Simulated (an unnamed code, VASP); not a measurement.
# Cross-check of Pt15S32 (V_Pt) between VASP and the unnamed code, part 2 of 2

Aim: how closely do two programs agree when they are given the same cell, functional and k mesh? The structure shown is the end of the unnamed-code relaxation below.

VASP 6.6.1 and the unnamed code.

So far: The structure; the unnamed code: relaxation, LDA.

## (3) VASP: single point, LDA

Level of this step: LDA; plane waves and PAW (Pt, S) (VASP).

The same cell, functional (in two slightly different forms), mesh and smearing now go to VASP, with its own data sets.

Lines of VASP's logs that name or quote its potential files are left out.

File INCAR:

```
SYSTEM = Pt15S32
PREC = Accurate
ENCUT = 400
EDIFF = 1E-06
NELM = 120
ISMEAR = -1
SIGMA = 0.01
LREAL = Auto
ALGO = Normal
GGA = CA
NBANDS = 208
LASPH = .TRUE.
LORBIT = 11
LWAVE = .FALSE.
LCHARG = .FALSE.
ISIF = 2
GGA_COMPAT = .FALSE.
EFERMI = MIDGAP
NCORE = 2
```

File POSCAR:

```
Pt15S32
1.0
   14.0535002881     -0.0000000029      0.0000000000
   -7.0267501416     12.1706882631      0.0000000000
    0.0000000000      0.0000000000     16.0000000000
Pt S
15 32
Direct
    0.0833034919      0.1657943328      0.5011928380
    0.0898894297      0.4166689167      0.5000655863
    0.0802883659      0.6640599829      0.5013804920
    0.0743289027      0.9088758470      0.5013470431
    0.3213594745      0.1541247264      0.4951274688
    0.3491553530      0.4166261077      0.5000707093
    0.3342147810      0.6675436698      0.4989496195
    0.3289154752      0.9147880102      0.4969831577
    0.5807955275      0.1759046499      0.4870328882
    0.5838970364      0.6791380249      0.5050690435
    0.5821323013      0.9244847828      0.4988032547
    0.8328720606      0.1693053552      0.4987685314
    0.8364662434      0.4167078235      0.5001122953
    0.8216705691      0.6574728568      0.5131224180
    0.8308167459      0.9185627783      0.5031821439
    0.2426909987      0.9937095619      0.5739842126
    0.1547352015      0.0736614373      0.4223459787
    0.2524683551      0.2470740278      0.5753982956
    0.1788177528      0.3337076193      0.4271460121
    0.2617768064      0.4996013947      0.5729286173
    0.1670801666      0.5825372222      0.4243100107
    0.2491530847      0.7490995122      0.5747782793
    0.1593242466      0.8282782945      0.4237214353
    0.4968284514      0.0110969488      0.5702578595
    0.4077376607      0.0770001417      0.4156086830
    0.5028251405      0.2787036608      0.5391359359
    0.4387651917      0.3243938268      0.4354557987
    0.5310409805      0.5087963180      0.5646499409
    0.4220528248      0.5861805655      0.4247572062
    0.4977627126      0.7596789111      0.5778023786
    0.4150797610      0.8344393267      0.4226038232
    0.7477304007      0.0050727501      0.5764262101
    0.6668426392      0.0889280321      0.4221616533
    0.7430960673      0.2497229426      0.5702802015
    0.6876035779      0.3358665046      0.4082002707
    0.7684834451      0.4975697273      0.5920299757
    0.6408144831      0.5545609909      0.4610028242
    0.7474582059      0.7563296661      0.5845337770
    0.6656393758      0.8395655519      0.4262291357
    0.9973099722      0.9989298340      0.5775580354
    0.9166932413      0.0842519641      0.4253697027
    0.0012085674      0.2508356981      0.5758375814
    0.9229337927      0.3355504755      0.4229124647
    0.0041258379      0.4978430467      0.5772334347
    0.9101229661      0.5836316249      0.4298539708
    0.9946608411      0.7444645207      0.5780339038
    0.9024447115      0.8222645339      0.4299155650
```

File KPOINTS:

```
Automatic mesh
0
Gamma
1 1 1
0 0 0
```

Potentials, in the order of the species: Pt and S (LDA family, release 64).

Run with:

```sh
$ mpirun -np 8 vasp_gam
```

Numbers of over 12 decimals in the logs are rounded to 6 here.

The log of the run:

```text
[banner, memory and clock lines left out]
running    8 mpi-ranks, on    1 nodes
[...]
LDA part: xc-table for (Slater(with rela. corr.)+CA(PZ))
 , standard interpolation
 POSCAR, INCAR and KPOINTS ok, starting setup
[...]
entering main loop
       N       E                     dE             d eps       ncg     rms          rms(c)
DAV:   1     0.313510818968E+04    0.31351E+04   -0.12540E+05   416   0.112E+03
DAV:   2     0.133339231207E+03   -0.30018E+04   -0.28810E+04   624   0.256E+02
DAV:   3    -0.279583982287E+03   -0.41292E+03   -0.40541E+03   488   0.104E+02
DAV:   4    -0.296813703498E+03   -0.17230E+02   -0.16966E+02   536   0.229E+01
[...]
DAV:  25    -0.275323708326E+03   -0.24907E-05   -0.79689E-08   224   0.336E-04    0.218E-04
DAV:  26    -0.275323709775E+03   -0.14486E-05   -0.61994E-08   224   0.246E-04    0.942E-05
DAV:  27    -0.275323710207E+03   -0.43248E-06   -0.22746E-08   224   0.161E-04
   1 F= -.27532371E+03 E0= -.27532371E+03  d E =-.137327E-13
```

OUTCAR, selected parts (step 3):

```text
  Total       -9.8985087      2.1790996     -0.6560909      0.0192410      0.0881612      0.0083708
  in kB       -5.7950972      1.2757572     -0.3841094      0.0112647      0.0516141      0.0049007
  external PRESSURE =      -1.6344831 kB  Pullay stress =       0.0000000 kB

 POSITION                                       TOTAL-FORCE (eV/Angst)
 -----------------------------------------------------------------------------------
      0.00571      2.01783      8.01909         0.002269     -0.000055      0.002901
     -1.66457      5.07115      8.00105        -0.008093      0.001601     -0.003643
     -3.53785      8.08207      8.02209         0.006266      0.007886      0.002362
     -5.34186     11.06164      8.02155        -0.005581     -0.004617      0.000526
      3.43323      1.87580      7.92204        -0.000996     -0.003362     -0.009325
      1.97933      5.07063      8.00113        -0.028513      0.000735     -0.004639
      0.00622      8.12447      7.98319         0.000444      0.001013     -0.004352
     -1.80557     11.13360      7.95173         0.002098     -0.004221     -0.002073
      6.92617      2.14088      7.79253         0.001963     -0.000990      0.000564
      3.43366      8.26558      8.08110         0.002631      0.002608      0.006722
      1.68487     11.25162      7.98085        -0.004873      0.001791      0.006957
     10.51510      2.06056      7.98030         0.006382     -0.005406      0.000466
      8.82718      5.07162      8.00180         0.008086     -0.004732     -0.003937
      6.92745      8.00190      8.20996        -0.010598     -0.001979     -0.000975
[...]
-----------------------------------------------------------------------------------
    total drift:                                0.012294      0.000159      0.002314

  FREE ENERGIE OF THE ION-ELECTRON SYSTEM (eV)
  ---------------------------------------------------
  free  energy   TOTEN  =      -275.3237102074 eV

  energy  without entropy=     -275.3237102074  energy(sigma->0) =     -275.32371021

[... 3 further parts left out ...]
[key lines of the parts left out:]
E-fermi :  -1.4757
```

## (4) Differences

Known differences besides the potentials themselves: the two LDA forms differ slightly; the data sets hold 462 valence electrons in the unnamed code (on its default PAW (the set named soft_2) files) and 342 in VASP; the cutoff is 420 eV in the unnamed code and 400 eV in VASP (PREC = Accurate, projectors in real space); VASP's log shows a relativistic correction to its local exchange, the unnamed code's none. Total energies have different zeros and are not compared.

Both answers:

| quantity | unnamed code | VASP | difference |
| --- | --- | --- | --- |
| gap on the k mesh (eV) | 0.641 | 0.644 | -0.004 |

The largest component of a force difference here is 68 meV/Å. A gap on the mesh is an upper bound, since the band edges may lie between its points; neither run holds spin-orbit coupling, which can move the band edges of a compound of Pt.

## (5) What came out

- r.m.s. force difference (single point, LDA): 16 meV/Å

What this shows: The r.m.s. force difference is 16 meV/Å (single point, LDA), beyond the 12 meV/Å picked in this series as the mark of a large difference. The data sets hold unlike numbers of valence electrons (462 in the unnamed code and 342 in VASP), so part of the differences may come from the potentials. What causes the difference of the single point, LDA pair stays open here. How closely two codes agree says nothing of how well the functional describes the real material.

[Lines on the potential files, build, host, timing and source positions are cut from VASP's logs without a mark.]

[Logs are printed without paths, hosts, clocks, repeated set-up lines and the standing remarks that a program may print on its own settings, such as how far it seeks lower states.]

[Hosts, paths, dates, database ids (printed as entryN), source tags and the programs' standing remarks are cut or masked in the printed files.]

[VASP runs that did not converge can be left out without a line of their own.]
